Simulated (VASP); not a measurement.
# Al10C in VASP: notebook

The runs below take Al10C through single point, with PBEsol.

Program: VASP 6.6.1. These are calculated values, not measurements. Logs are shortened: lines on timing, memory, paths and dates and some standing lists are left out, and cuts for length are marked.

## Step 1: The cell of the first run

The cell holds a slab with vacuum, 11 atoms: a = 2.836 Å, b = 2.836 Å, c = 39.975 Å, α = 90.00°, β = 90.00°, γ = 120.00°.

## Step 2: Single point, PBEsol

The input, INCAR:

```
SYSTEM = Al10C
ALGO = Normal
DIPOL = 0.5 0.5 0.501
EDIFF = 1E-7
ENCUT = 520
GGA = PS
IDIPOL = 3
ISIF = 2
ISMEAR = 0
LASPH = .TRUE.
LCHARG = .FALSE.
LDIPOL = .TRUE.
LREAL = .FALSE.
LWAVE = .FALSE.
NBANDS = 28
NELM = 80
PREC = Accurate
SIGMA = 0.1
```

The input, KPOINTS:

```
k-points
0
G
  12 12 1
  0 0 0
```

The input, POSCAR:

```
Al10C
1.0
    2.8362844918      0.0000000000      0.0000000000
   -1.4181422459      2.4562944222      0.0000000000
    0.0000000000      0.0000000000     39.9748362768
Al C
10 1
Direct
    0.3333333333      0.6666666667      0.2126337664
    0.0000000000      0.0000000000      0.2709338767
    0.6666666667      0.3333333334      0.3292339870
    0.0000000000      0.0000000000      0.3875340974
    0.3333333333      0.6666666667      0.4458342076
    0.0000000000      0.0000000000      0.5035201780
    0.6666666667      0.3333333334      0.5614996803
    0.0000000000      0.0000000000      0.6197912000
    0.3333333333      0.6666666667      0.6776229413
    0.0000000000      0.0000000000      0.7366719062
    0.0000000000      0.5000000000      0.7706831413
```

Potentials or basis: VASP PAW PBE potentials, release 64 (Al, C).

On the command line:

```bash
$ cat potpaw_PBE.64/Al/POTCAR potpaw_PBE.64/C/POTCAR > POTCAR
$ mpirun -np 1 vasp_std > vasp.out
```

OUTCAR:

```text
SYSTEM = Al10C
   EDIFF = 1E-7
   ENCUT = 520
   GGA = PS
   ISIF = 2
   ISMEAR = 0
   LASPH = .TRUE.
   LREAL = .FALSE.
   NELM = 80
   PREC = Accurate

 ion  position               nearest neighbor table
   1  0.333  0.667  0.213-   2 2.85   2 2.85   2 2.85
   2  0.000  0.000  0.271-   3 2.85   1 2.85   1 2.85   1 2.85   3 2.85   3 2.85
   3  0.667  0.333  0.329-   2 2.85   2 2.85   2 2.85   4 2.85   4 2.85   4 2.85
   4  0.000  0.000  0.388-   5 2.85   5 2.85   5 2.85   3 2.85   3 2.85   3 2.85
   5  0.333  0.667  0.446-   6 2.83   6 2.83   6 2.83   4 2.85   4 2.85   4 2.85
   6  0.000  0.000  0.504-   5 2.83   5 2.83   5 2.83   7 2.84   7 2.84   7 2.84
   7  0.667  0.333  0.561-   6 2.84   6 2.84   6 2.84   8 2.85   8 2.85   8 2.85
   8  0.000  0.000  0.620-   9 2.83   9 2.83   9 2.83   7 2.85   7 2.85   7 2.85
   9  0.333  0.667  0.678-   8 2.83   8 2.83   8 2.83  10 2.87  10 2.87  10 2.87
  10  0.000  0.000  0.737-  11 1.96  11 1.96   9 2.87   9 2.87   9 2.87
  11  0.000  0.500  0.771-  10 1.96  10 1.96

  LATTYP: Found a hexagonal cell.
 ALAT       =     2.8362844918
 C/A-ratio  =    14.0940855518

  Lattice vectors:

 A1 = (   2.8362844918,   0.0000000000,   0.0000000000)
 A2 = (  -1.4181422459,   2.4562944222,   0.0000000000)
 A3 = (   0.0000000000,   0.0000000000,  39.9748362768)

Analysis of symmetry for initial positions (statically):
=====================================================================
 Subroutine PRICEL returns:
 Original cell was already a primitive cell.

 Routine SETGRP: Setting up the symmetry group for a
 hexagonal supercell.

 Subroutine GETGRP returns: Found  2 space group operations
 (whereof  2 operations were pure point group operations)
 out of a pool of 24 trial point group operations.

The static configuration has the point symmetry C_1h.

Analysis of symmetry for dynamics (positions and initial velocities):
=====================================================================
 Subroutine PRICEL returns:
 Original cell was already a primitive cell.

 Routine SETGRP: Setting up the symmetry group for a
 hexagonal supercell.

 Subroutine GETGRP returns: Found  2 space group operations
 (whereof  2 operations were pure point group operations)
 out of a pool of 24 trial point group operations.

The dynamic configuration has the point symmetry C_1h.

 Subroutine INISYM returns: Found  2 space group operations
 (whereof  2 operations are pure point group operations),
 and found     1 'primitive' translations

----------------------------------------------------------------------------------------

[... 129 lines left out ...]
     AMIX     =   0.40;   BMIX     =  1.00
     AMIX_MAG =   1.60;   BMIX_MAG =  1.00
  volume/ion in A,a.u.               =      25.32       170.85
  Fermi-wavevector in a.u.,A,eV,Ry     =   0.812136  1.534715  8.973928  0.659565
  Thomas-Fermi vector in A             =   1.921624
   LORBIT       =      0    0 simple, 1 ext, 2 COOP (PROOUT), +10 PAW based schemes
   GGA     = PS    functional components
   LHFCALC =     F    Hartree Fock is set to
   AEXX    =    0.0000 exact exchange contribution
   IVDW    =     0    specifies the selected vdW correction
   LEPSILON=     F    determine dielectric tensor
   LRPA    =     F    only Hartree local field effects (RPA)
 non-spin polarized calculation
 Gauss-broadening in eV      SIGMA  =   0.10
  energy-cutoff  :      520.00
  volume of cell :      278.49
 maximum number of plane-waves:      7543
 NGX is ok and might be reduce to    24
   NGX = 11   NGY = 11   NGZ =149

 number of electron      34.0000000 magnetization

 dipolmoment           0.000000      0.000000      0.116394 electrons x Angstroem

 Free energy of the ion-electron system (eV)
  ---------------------------------------------------
  ext. energy  EPLUGINS =         0.00000000
  ---------------------------------------------------
  free energy    TOTEN  =       -45.64903049 eV

  energy without entropy =      -45.62740696  energy(sigma->0) =      -45.63821873

 E-fermi :   2.6268     XC(G=0):  -6.7695

 val. band max:        2.6223830123   @ k =   0.4167   0.0833   0.0000
 cond. band min:       2.6371862911   @ k =  -0.4167   0.2500   0.0000
 fundamental gap:      0.0148032787
 Fermi energy:         2.6267686902

 k-point     1 :       0.0000    0.0000    0.0000
  band No.  band energies     occupation
      1     -10.0802      2.00000
      2      -8.5604      2.00000
      3      -8.3192      2.00000
      4      -7.9742      2.00000
      5      -7.4809      2.00000
      6      -6.8538      2.00000
[... 733 lines left out ...]
     27       6.4116      0.00000
     28       6.8059      0.00000

 [... further k-points ...]

------------------------ aborting loop because EDIFF is reached ----------------------------------------

 vacuum level on the upper side and lower side of the slab       (xc-potential included)         1.309        -1.667

  FORCE on cell =-STRESS in cart. coord.  units (eV):
  Direction    XX          YY          ZZ          XY          YZ          ZX
  --------------------------------------------------------------------------------------
  -------------------------------------------------------------------------------------
  Total       -0.2945283      1.1344799     -0.3484022     -1.2375574     -0.0314016     -0.0543890
  in kB       -1.6944186      6.5266524     -2.0043545     -7.1196564     -0.1806531     -0.3128997
  external PRESSURE =       0.9426264 kB  Pullay stress =       0.0000000 kB

 VOLUME and BASIS-vectors are now :
 -----------------------------------------------------------------------------
  energy-cutoff  :      520.00
  volume of cell :      278.49
      direct lattice vectors                 reciprocal lattice vectors
     2.836284492  0.000000000  0.000000000     0.352573941  0.203558660  0.000000000
    -1.418142246  2.456294422  0.000000000     0.000000000  0.407117319  0.000000000
     0.000000000  0.000000000 39.974836277     0.000000000  0.000000000  0.025015737

 POSITION                                       TOTAL-FORCE (eV/Angst)
 -----------------------------------------------------------------------------------
     -0.00000      1.63753      8.50000        -0.000059     -0.000034      0.018009
      0.00000      0.00000     10.83054         0.001150      0.000664      0.037919
      1.41814      0.81876     13.16107        -0.009022     -0.005209     -0.036940
      0.00000      0.00000     15.49161        -0.000444     -0.000257      0.045980
     -0.00000      1.63753     17.82215        -0.003917     -0.002262     -0.050701
      0.00000      0.00000     20.12814        -0.002590     -0.001495     -0.041731
      1.41814      0.81876     22.44586         0.022978      0.013266      0.104163
      0.00000      0.00000     24.77605        -0.002556     -0.001476     -0.099632
     -0.00000      1.63753     27.08787         0.031514      0.018195     -0.012222
      0.00000      0.00000     29.44834        -0.012574     -0.007260      0.013876
     -0.70907      1.22815     30.80793        -0.024479     -0.014133      0.021278
 -----------------------------------------------------------------------------------
    total drift:                                0.000065      0.000037      0.000030

  FREE ENERGIE OF THE ION-ELECTRON SYSTEM (eV)
  ---------------------------------------------------
  free  energy   TOTEN  =       -45.6490304929 eV

  energy  without entropy=      -45.6274069620  energy(sigma->0) =      -45.63821873

 vacuum level on the upper side and lower side of the slab         9.550         6.532
```

OSZICAR:

```text
N       E                     dE             d eps       ncg     rms          rms(c)
DAV:   1     0.848608206469E+02    0.84861E+02   -0.11648E+04  2424   0.933E+02
DAV:   2    -0.368826504789E+02   -0.12174E+03   -0.11424E+03  3168   0.153E+02
DAV:   3    -0.469581745221E+02   -0.10076E+02   -0.95673E+01  3476   0.373E+01
[... 35 lines left out ...]
DAV:  39    -0.456490228443E+02   -0.21239E-05   -0.12710E-06  2840   0.346E-03    0.263E-03
DAV:  40    -0.456490267839E+02   -0.39396E-05   -0.21420E-06  2480   0.429E-03    0.140E-03
DAV:  41    -0.456490297813E+02   -0.29974E-05   -0.15757E-06  2548   0.367E-03    0.191E-03
DAV:  42    -0.456490304234E+02   -0.64212E-06   -0.17629E-07  2164   0.175E-03    0.182E-03
DAV:  43    -0.456490304929E+02   -0.69493E-07   -0.23522E-07  1876   0.150E-03
   1 F= -.45649030E+02 E0= -.45638219E+02  d E =-.216235E-01
```

Wall time 10 min (1 thread of Intel Xeon 6975P-C (Granite Rapids), shared host); peak memory 0.58 GiB.

Results:

```yaml
Free_energy: -45.6490 eV
Largest_force: 0.107 eV/Å
Band_gap_on_the_k_mesh: zero (band 17 reaches 4.70 eV, above the bottom of band 18 at 1.36 eV)
```

Forces on the atoms (eV/Å):
```
Al   0.000  0.000  0.018
Al   0.001  0.001  0.038
Al  -0.009 -0.005 -0.037
Al   0.000  0.000  0.046
Al  -0.004 -0.002 -0.051
Al  -0.003 -0.001 -0.042
Al   0.023  0.013  0.104
Al  -0.003 -0.001 -0.100
Al   0.032  0.018 -0.012
Al  -0.013 -0.007  0.014
C   -0.024 -0.014  0.021
```

Caveat: the PAW data sets were made with another functional, which shifts forces and pressure a little.

(Continued in part 2 of 2.)
